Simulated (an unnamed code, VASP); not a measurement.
# Ge (Germanium): VASP beside the unnamed code, part 5 of 5

Aim: how closely do two programs agree when they are given the same cell, functional and k mesh? The structure shown is the end of the unnamed-code relaxation below.

VASP 6.6.1 and the unnamed code.

So far. Step 6 (VASP: single point, PBEsol, pair 2): The run ends at a pressure of 1.67 GPa.

## Step 9: VASP: single point, PBEsol, pair 3

Level of this step: PBEsol; plane waves and PAW (Ge_d) (VASP).

The same cell, functional, mesh and smearing now go to VASP, with its own data sets.

File INCAR:

```
SYSTEM = Ge
PREC = Accurate
ENCUT = 500
EDIFF = 1E-06
NELM = 120
ISMEAR = 0
SIGMA = 0.015
LREAL = .FALSE.
ALGO = Normal
GGA = PS
NBANDS = 20
LORBIT = 11
LWAVE = .FALSE.
LCHARG = .FALSE.
ISIF = 2
ISYM = 2
LASPH = .TRUE.
GGA_COMPAT = .FALSE.
EFERMI = MIDGAP
KPAR = 2
```

File POSCAR:

```
Ge
1.0
    0.0000000000      2.8093945141      2.8590635564
    2.8093945141      0.0000000000      2.8590635564
    2.8093945141      2.8093945141      0.0000000000
Ge
2
Direct
    0.4999702569      0.4999702569      0.4999839401
    0.7500297431      0.7500297431      0.7500160599
```

File KPOINTS:

```
Points of the shifted mesh
1728
Reciprocal
 0.0416666667  0.0416666667  0.0416666667 1
 0.0416666667  0.0416666667  0.1250000000 1
 0.0416666667  0.0416666667  0.2083333333 1
 0.0416666667  0.0416666667  0.2916666667 1
 0.0416666667  0.0416666667  0.3750000000 1
 0.0416666667  0.0416666667  0.4583333333 1
 0.0416666667  0.0416666667  0.5416666667 1
 0.0416666667  0.0416666667  0.6250000000 1
 0.0416666667  0.0416666667  0.7083333333 1
 0.0416666667  0.0416666667  0.7916666667 1
 0.0416666667  0.0416666667  0.8750000000 1
 0.0416666667  0.0416666667  0.9583333333 1
 0.0416666667  0.1250000000  0.0416666667 1
 0.0416666667  0.1250000000  0.1250000000 1
 0.0416666667  0.1250000000  0.2083333333 1
 0.0416666667  0.1250000000  0.2916666667 1
 0.0416666667  0.1250000000  0.3750000000 1
 0.0416666667  0.1250000000  0.4583333333 1
 0.0416666667  0.1250000000  0.5416666667 1
 0.0416666667  0.1250000000  0.6250000000 1
 0.0416666667  0.1250000000  0.7083333333 1
 0.0416666667  0.1250000000  0.7916666667 1
 0.0416666667  0.1250000000  0.8750000000 1
 0.0416666667  0.1250000000  0.9583333333 1
 0.0416666667  0.2083333333  0.0416666667 1
 0.0416666667  0.2083333333  0.1250000000 1
 0.0416666667  0.2083333333  0.2083333333 1
 0.0416666667  0.2083333333  0.2916666667 1
 0.0416666667  0.2083333333  0.3750000000 1
 0.0416666667  0.2083333333  0.4583333333 1
 0.0416666667  0.2083333333  0.5416666667 1
 0.0416666667  0.2083333333  0.6250000000 1
 0.0416666667  0.2083333333  0.7083333333 1
 0.0416666667  0.2083333333  0.7916666667 1
 0.0416666667  0.2083333333  0.8750000000 1
 0.0416666667  0.2083333333  0.9583333333 1
 0.0416666667  0.2916666667  0.0416666667 1
 0.0416666667  0.2916666667  0.1250000000 1
 0.0416666667  0.2916666667  0.2083333333 1
 0.0416666667  0.2916666667  0.2916666667 1
 0.0416666667  0.2916666667  0.3750000000 1
 0.0416666667  0.2916666667  0.4583333333 1
 0.0416666667  0.2916666667  0.5416666667 1
 0.0416666667  0.2916666667  0.6250000000 1
 0.0416666667  0.2916666667  0.7083333333 1
 0.0416666667  0.2916666667  0.7916666667 1
 0.0416666667  0.2916666667  0.8750000000 1
 0.0416666667  0.2916666667  0.9583333333 1
 0.0416666667  0.3750000000  0.0416666667 1
 0.0416666667  0.3750000000  0.1250000000 1
 0.0416666667  0.3750000000  0.2083333333 1
 0.0416666667  0.3750000000  0.2916666667 1
 0.0416666667  0.3750000000  0.3750000000 1
 0.0416666667  0.3750000000  0.4583333333 1
 0.0416666667  0.3750000000  0.5416666667 1
 0.0416666667  0.3750000000  0.6250000000 1
 0.0416666667  0.3750000000  0.7083333333 1
 0.0416666667  0.3750000000  0.7916666667 1
 0.0416666667  0.3750000000  0.8750000000 1
 0.0416666667  0.3750000000  0.9583333333 1
 0.0416666667  0.4583333333  0.0416666667 1
 0.0416666667  0.4583333333  0.1250000000 1
 0.0416666667  0.4583333333  0.2083333333 1
 0.0416666667  0.4583333333  0.2916666667 1
 0.0416666667  0.4583333333  0.3750000000 1
 0.0416666667  0.4583333333  0.4583333333 1
 0.0416666667  0.4583333333  0.5416666667 1
 0.0416666667  0.4583333333  0.6250000000 1
 0.0416666667  0.4583333333  0.7083333333 1
 0.0416666667  0.4583333333  0.7916666667 1
 0.0416666667  0.4583333333  0.8750000000 1
 0.0416666667  0.4583333333  0.9583333333 1
 0.0416666667  0.5416666667  0.0416666667 1
 0.0416666667  0.5416666667  0.1250000000 1
 0.0416666667  0.5416666667  0.2083333333 1
 0.0416666667  0.5416666667  0.2916666667 1
 0.0416666667  0.5416666667  0.3750000000 1
 0.0416666667  0.5416666667  0.4583333333 1
 0.0416666667  0.5416666667  0.5416666667 1
 0.0416666667  0.5416666667  0.6250000000 1
 0.0416666667  0.5416666667  0.7083333333 1
 0.0416666667  0.5416666667  0.7916666667 1
 0.0416666667  0.5416666667  0.8750000000 1
 0.0416666667  0.5416666667  0.9583333333 1
 0.0416666667  0.6250000000  0.0416666667 1
 0.0416666667  0.6250000000  0.1250000000 1
 0.0416666667  0.6250000000  0.2083333333 1
 0.0416666667  0.6250000000  0.2916666667 1
 0.0416666667  0.6250000000  0.3750000000 1
 0.0416666667  0.6250000000  0.4583333333 1
 0.0416666667  0.6250000000  0.5416666667 1
 0.0416666667  0.6250000000  0.6250000000 1
 0.0416666667  0.6250000000  0.7083333333 1
 0.0416666667  0.6250000000  0.7916666667 1
 0.0416666667  0.6250000000  0.8750000000 1
 0.0416666667  0.6250000000  0.9583333333 1
 0.0416666667  0.7083333333  0.0416666667 1
 0.0416666667  0.7083333333  0.1250000000 1
 0.0416666667  0.7083333333  0.2083333333 1
 0.0416666667  0.7083333333  0.2916666667 1
 0.0416666667  0.7083333333  0.3750000000 1
 0.0416666667  0.7083333333  0.4583333333 1
 0.0416666667  0.7083333333  0.5416666667 1
 0.0416666667  0.7083333333  0.6250000000 1
 0.0416666667  0.7083333333  0.7083333333 1
 0.0416666667  0.7083333333  0.7916666667 1
 0.0416666667  0.7083333333  0.8750000000 1
 0.0416666667  0.7083333333  0.9583333333 1
 0.0416666667  0.7916666667  0.0416666667 1
 0.0416666667  0.7916666667  0.1250000000 1
 0.0416666667  0.7916666667  0.2083333333 1
 0.0416666667  0.7916666667  0.2916666667 1
[... 1390 lines left out ...]
 0.8750000000  0.4583333333  0.1250000000 1
 0.8750000000  0.4583333333  0.2083333333 1
 0.8750000000  0.4583333333  0.2916666667 1
 0.8750000000  0.4583333333  0.3750000000 1
 0.8750000000  0.4583333333  0.4583333333 1
 0.8750000000  0.4583333333  0.5416666667 1
 0.8750000000  0.4583333333  0.6250000000 1
 0.8750000000  0.4583333333  0.7083333333 1
 0.8750000000  0.4583333333  0.7916666667 1
 0.8750000000  0.4583333333  0.8750000000 1
 0.8750000000  0.4583333333  0.9583333333 1
 0.8750000000  0.5416666667  0.0416666667 1
 0.8750000000  0.5416666667  0.1250000000 1
 0.8750000000  0.5416666667  0.2083333333 1
 0.8750000000  0.5416666667  0.2916666667 1
 0.8750000000  0.5416666667  0.3750000000 1
 0.8750000000  0.5416666667  0.4583333333 1
 0.8750000000  0.5416666667  0.5416666667 1
 0.8750000000  0.5416666667  0.6250000000 1
 0.8750000000  0.5416666667  0.7083333333 1
 0.8750000000  0.5416666667  0.7916666667 1
 0.8750000000  0.5416666667  0.8750000000 1
 0.8750000000  0.5416666667  0.9583333333 1
 0.8750000000  0.6250000000  0.0416666667 1
 0.8750000000  0.6250000000  0.1250000000 1
 0.8750000000  0.6250000000  0.2083333333 1
 0.8750000000  0.6250000000  0.2916666667 1
 0.8750000000  0.6250000000  0.3750000000 1
 0.8750000000  0.6250000000  0.4583333333 1
 0.8750000000  0.6250000000  0.5416666667 1
 0.8750000000  0.6250000000  0.6250000000 1
 0.8750000000  0.6250000000  0.7083333333 1
 0.8750000000  0.6250000000  0.7916666667 1
 0.8750000000  0.6250000000  0.8750000000 1
 0.8750000000  0.6250000000  0.9583333333 1
 0.8750000000  0.7083333333  0.0416666667 1
 0.8750000000  0.7083333333  0.1250000000 1
 0.8750000000  0.7083333333  0.2083333333 1
 0.8750000000  0.7083333333  0.2916666667 1
 0.8750000000  0.7083333333  0.3750000000 1
 0.8750000000  0.7083333333  0.4583333333 1
 0.8750000000  0.7083333333  0.5416666667 1
 0.8750000000  0.7083333333  0.6250000000 1
 0.8750000000  0.7083333333  0.7083333333 1
 0.8750000000  0.7083333333  0.7916666667 1
 0.8750000000  0.7083333333  0.8750000000 1
 0.8750000000  0.7083333333  0.9583333333 1
 0.8750000000  0.7916666667  0.0416666667 1
 0.8750000000  0.7916666667  0.1250000000 1
 0.8750000000  0.7916666667  0.2083333333 1
 0.8750000000  0.7916666667  0.2916666667 1
 0.8750000000  0.7916666667  0.3750000000 1
 0.8750000000  0.7916666667  0.4583333333 1
 0.8750000000  0.7916666667  0.5416666667 1
 0.8750000000  0.7916666667  0.6250000000 1
 0.8750000000  0.7916666667  0.7083333333 1
 0.8750000000  0.7916666667  0.7916666667 1
 0.8750000000  0.7916666667  0.8750000000 1
 0.8750000000  0.7916666667  0.9583333333 1
 0.8750000000  0.8750000000  0.0416666667 1
 0.8750000000  0.8750000000  0.1250000000 1
 0.8750000000  0.8750000000  0.2083333333 1
 0.8750000000  0.8750000000  0.2916666667 1
 0.8750000000  0.8750000000  0.3750000000 1
 0.8750000000  0.8750000000  0.4583333333 1
 0.8750000000  0.8750000000  0.5416666667 1
 0.8750000000  0.8750000000  0.6250000000 1
 0.8750000000  0.8750000000  0.7083333333 1
 0.8750000000  0.8750000000  0.7916666667 1
 0.8750000000  0.8750000000  0.8750000000 1
 0.8750000000  0.8750000000  0.9583333333 1
 0.8750000000  0.9583333333  0.0416666667 1
 0.8750000000  0.9583333333  0.1250000000 1
 0.8750000000  0.9583333333  0.2083333333 1
 0.8750000000  0.9583333333  0.2916666667 1
 0.8750000000  0.9583333333  0.3750000000 1
 0.8750000000  0.9583333333  0.4583333333 1
 0.8750000000  0.9583333333  0.5416666667 1
 0.8750000000  0.9583333333  0.6250000000 1
 0.8750000000  0.9583333333  0.7083333333 1
 0.8750000000  0.9583333333  0.7916666667 1
 0.8750000000  0.9583333333  0.8750000000 1
 0.8750000000  0.9583333333  0.9583333333 1
 0.9583333333  0.0416666667  0.0416666667 1
 0.9583333333  0.0416666667  0.1250000000 1
 0.9583333333  0.0416666667  0.2083333333 1
 0.9583333333  0.0416666667  0.2916666667 1
 0.9583333333  0.0416666667  0.3750000000 1
 0.9583333333  0.0416666667  0.4583333333 1
 0.9583333333  0.0416666667  0.5416666667 1
 0.9583333333  0.0416666667  0.6250000000 1
 0.9583333333  0.0416666667  0.7083333333 1
 0.9583333333  0.0416666667  0.7916666667 1
 0.9583333333  0.0416666667  0.8750000000 1
 0.9583333333  0.0416666667  0.9583333333 1
 0.9583333333  0.1250000000  0.0416666667 1
 0.9583333333  0.1250000000  0.1250000000 1
 0.9583333333  0.1250000000  0.2083333333 1
 0.9583333333  0.1250000000  0.2916666667 1
 0.9583333333  0.1250000000  0.3750000000 1
 0.9583333333  0.1250000000  0.4583333333 1
 0.9583333333  0.1250000000  0.5416666667 1
 0.9583333333  0.1250000000  0.6250000000 1
 0.9583333333  0.1250000000  0.7083333333 1
 0.9583333333  0.1250000000  0.7916666667 1
 0.9583333333  0.1250000000  0.8750000000 1
 0.9583333333  0.1250000000  0.9583333333 1
 0.9583333333  0.2083333333  0.0416666667 1
 0.9583333333  0.2083333333  0.1250000000 1
 0.9583333333  0.2083333333  0.2083333333 1
 0.9583333333  0.2083333333  0.2916666667 1
 0.9583333333  0.2083333333  0.3750000000 1
 0.9583333333  0.2083333333  0.4583333333 1
 0.9583333333  0.2083333333  0.5416666667 1
 0.9583333333  0.2083333333  0.6250000000 1
 0.9583333333  0.2083333333  0.7083333333 1
 0.9583333333  0.2083333333  0.7916666667 1
 0.9583333333  0.2083333333  0.8750000000 1
 0.9583333333  0.2083333333  0.9583333333 1
 0.9583333333  0.2916666667  0.0416666667 1
 0.9583333333  0.2916666667  0.1250000000 1
 0.9583333333  0.2916666667  0.2083333333 1
 0.9583333333  0.2916666667  0.2916666667 1
 0.9583333333  0.2916666667  0.3750000000 1
 0.9583333333  0.2916666667  0.4583333333 1
 0.9583333333  0.2916666667  0.5416666667 1
 0.9583333333  0.2916666667  0.6250000000 1
 0.9583333333  0.2916666667  0.7083333333 1
 0.9583333333  0.2916666667  0.7916666667 1
 0.9583333333  0.2916666667  0.8750000000 1
 0.9583333333  0.2916666667  0.9583333333 1
 0.9583333333  0.3750000000  0.0416666667 1
 0.9583333333  0.3750000000  0.1250000000 1
 0.9583333333  0.3750000000  0.2083333333 1
 0.9583333333  0.3750000000  0.2916666667 1
 0.9583333333  0.3750000000  0.3750000000 1
 0.9583333333  0.3750000000  0.4583333333 1
 0.9583333333  0.3750000000  0.5416666667 1
 0.9583333333  0.3750000000  0.6250000000 1
 0.9583333333  0.3750000000  0.7083333333 1
 0.9583333333  0.3750000000  0.7916666667 1
 0.9583333333  0.3750000000  0.8750000000 1
 0.9583333333  0.3750000000  0.9583333333 1
 0.9583333333  0.4583333333  0.0416666667 1
 0.9583333333  0.4583333333  0.1250000000 1
 0.9583333333  0.4583333333  0.2083333333 1
 0.9583333333  0.4583333333  0.2916666667 1
 0.9583333333  0.4583333333  0.3750000000 1
 0.9583333333  0.4583333333  0.4583333333 1
 0.9583333333  0.4583333333  0.5416666667 1
 0.9583333333  0.4583333333  0.6250000000 1
 0.9583333333  0.4583333333  0.7083333333 1
 0.9583333333  0.4583333333  0.7916666667 1
 0.9583333333  0.4583333333  0.8750000000 1
 0.9583333333  0.4583333333  0.9583333333 1
 0.9583333333  0.5416666667  0.0416666667 1
 0.9583333333  0.5416666667  0.1250000000 1
 0.9583333333  0.5416666667  0.2083333333 1
 0.9583333333  0.5416666667  0.2916666667 1
 0.9583333333  0.5416666667  0.3750000000 1
 0.9583333333  0.5416666667  0.4583333333 1
 0.9583333333  0.5416666667  0.5416666667 1
 0.9583333333  0.5416666667  0.6250000000 1
 0.9583333333  0.5416666667  0.7083333333 1
 0.9583333333  0.5416666667  0.7916666667 1
 0.9583333333  0.5416666667  0.8750000000 1
 0.9583333333  0.5416666667  0.9583333333 1
 0.9583333333  0.6250000000  0.0416666667 1
 0.9583333333  0.6250000000  0.1250000000 1
 0.9583333333  0.6250000000  0.2083333333 1
 0.9583333333  0.6250000000  0.2916666667 1
 0.9583333333  0.6250000000  0.3750000000 1
 0.9583333333  0.6250000000  0.4583333333 1
 0.9583333333  0.6250000000  0.5416666667 1
 0.9583333333  0.6250000000  0.6250000000 1
 0.9583333333  0.6250000000  0.7083333333 1
 0.9583333333  0.6250000000  0.7916666667 1
 0.9583333333  0.6250000000  0.8750000000 1
 0.9583333333  0.6250000000  0.9583333333 1
 0.9583333333  0.7083333333  0.0416666667 1
 0.9583333333  0.7083333333  0.1250000000 1
 0.9583333333  0.7083333333  0.2083333333 1
 0.9583333333  0.7083333333  0.2916666667 1
 0.9583333333  0.7083333333  0.3750000000 1
 0.9583333333  0.7083333333  0.4583333333 1
 0.9583333333  0.7083333333  0.5416666667 1
 0.9583333333  0.7083333333  0.6250000000 1
 0.9583333333  0.7083333333  0.7083333333 1
 0.9583333333  0.7083333333  0.7916666667 1
 0.9583333333  0.7083333333  0.8750000000 1
 0.9583333333  0.7083333333  0.9583333333 1
 0.9583333333  0.7916666667  0.0416666667 1
 0.9583333333  0.7916666667  0.1250000000 1
 0.9583333333  0.7916666667  0.2083333333 1
 0.9583333333  0.7916666667  0.2916666667 1
 0.9583333333  0.7916666667  0.3750000000 1
 0.9583333333  0.7916666667  0.4583333333 1
 0.9583333333  0.7916666667  0.5416666667 1
 0.9583333333  0.7916666667  0.6250000000 1
 0.9583333333  0.7916666667  0.7083333333 1
 0.9583333333  0.7916666667  0.7916666667 1
 0.9583333333  0.7916666667  0.8750000000 1
 0.9583333333  0.7916666667  0.9583333333 1
 0.9583333333  0.8750000000  0.0416666667 1
 0.9583333333  0.8750000000  0.1250000000 1
 0.9583333333  0.8750000000  0.2083333333 1
 0.9583333333  0.8750000000  0.2916666667 1
 0.9583333333  0.8750000000  0.3750000000 1
 0.9583333333  0.8750000000  0.4583333333 1
 0.9583333333  0.8750000000  0.5416666667 1
 0.9583333333  0.8750000000  0.6250000000 1
 0.9583333333  0.8750000000  0.7083333333 1
 0.9583333333  0.8750000000  0.7916666667 1
 0.9583333333  0.8750000000  0.8750000000 1
 0.9583333333  0.8750000000  0.9583333333 1
 0.9583333333  0.9583333333  0.0416666667 1
 0.9583333333  0.9583333333  0.1250000000 1
 0.9583333333  0.9583333333  0.2083333333 1
 0.9583333333  0.9583333333  0.2916666667 1
 0.9583333333  0.9583333333  0.3750000000 1
 0.9583333333  0.9583333333  0.4583333333 1
 0.9583333333  0.9583333333  0.5416666667 1
 0.9583333333  0.9583333333  0.6250000000 1
 0.9583333333  0.9583333333  0.7083333333 1
 0.9583333333  0.9583333333  0.7916666667 1
 0.9583333333  0.9583333333  0.8750000000 1
 0.9583333333  0.9583333333  0.9583333333 1
```

The projector-augmented-wave data sets are Ge_d (PBE family, release 64).

Command:

```bash
> mpirun -np 2 vasp_std
```

Numbers of over 12 decimals in the logs are rounded to 6 here.

What it wrote:

```text
[... set-up lines as in an earlier step ...]
 entering main loop
       N       E                     dE             d eps       ncg     rms          rms(c)
DAV:   1     0.182113246640E+03    0.18211E+03   -0.14612E+04 74652   0.374E+03
DAV:   2     0.155408412197E+02   -0.16657E+03   -0.16213E+03 69284   0.586E+02
DAV:   3    -0.922213914625E+01   -0.24763E+02   -0.24586E+02 77872   0.144E+02
DAV:   4    -0.100115991010E+02   -0.78946E+00   -0.78891E+00 77968   0.303E+01
[...]
DAV:  10    -0.987127608117E+01   -0.13018E-04   -0.19137E-05 89472   0.383E-02    0.539E-03
DAV:  11    -0.987127719887E+01   -0.11177E-05   -0.45519E-06 82840   0.337E-02    0.135E-03
DAV:  12    -0.987127677688E+01    0.42200E-06   -0.75237E-07 45128   0.181E-02
   1 F= -.98712768E+01 E0= -.98712768E+01  d E =-.615075E-14
```

From OUTCAR (step 9):

```text
  Total        0.3274648      0.3274648     -0.0414234     -0.0025129     -0.0018948     -0.0018948
  in kB       11.6250798     11.6250798     -1.4705422     -0.0892099     -0.0672663     -0.0672647
  external PRESSURE =       7.2598725 kB  Pullay stress =       0.0000000 kB

 POSITION                                       TOTAL-FORCE (eV/Angst)
 -----------------------------------------------------------------------------------
      2.80927      2.80927      2.85889         0.000048      0.000048      0.000058
      4.21422      4.21422      4.28877        -0.000048     -0.000048     -0.000058
 -----------------------------------------------------------------------------------
    total drift:                                0.000000      0.000000     -0.000000

  FREE ENERGIE OF THE ION-ELECTRON SYSTEM (eV)
  ---------------------------------------------------
  free  energy   TOTEN  =        -9.8712767769 eV

  energy  without entropy=       -9.8712767769  energy(sigma->0) =       -9.87127678

[... 1 part as in an earlier step ...]

[... 2 further parts left out ...]
[key lines of the parts left out:]
E-fermi :   4.9623
```

The run ends at a pressure of 0.73 GPa.

## Step 10: Comparison

The two programs side by side:

```csv
quantity,unnamed code,VASP,difference
pressure (GPa),0.88,0.73,+0.15
gap on the k mesh (eV),0.135,0.140,-0.005
```

A gap on the mesh is an upper bound, since the band edges may lie between its points.

## Step 11: Summary of results

| Item | Value |
| --- | --- |
| difference in gap on the k mesh (single point, PBEsol, pair 1) | -0.0061 eV |
| difference in gap on the k mesh (single point, PBEsol, pair 2) | -0.0053 eV |
| difference in gap on the k mesh (single point, PBEsol, pair 3) | -0.0052 eV |

The difference in gap on the k mesh is -0.0061 eV (single point, PBEsol, pair 1), within the 0.08 eV picked in this series as the mark of a large difference. 6 further pairs of this series are not shown here. How closely two codes agree says nothing of how well the functional describes the real material.

[Lines on the potential files, build, host, timing and source positions are cut from VASP's logs without a mark.]

[Logs are printed without paths, hosts, clocks, repeated set-up lines and the standing remarks that a program may print on its own settings, such as how far it seeks lower states.]

[Hosts, paths, dates, database ids (printed as entryN), source tags and the programs' standing remarks are cut or masked in the printed files.]

[VASP runs that did not converge can be left out without a line of their own.]
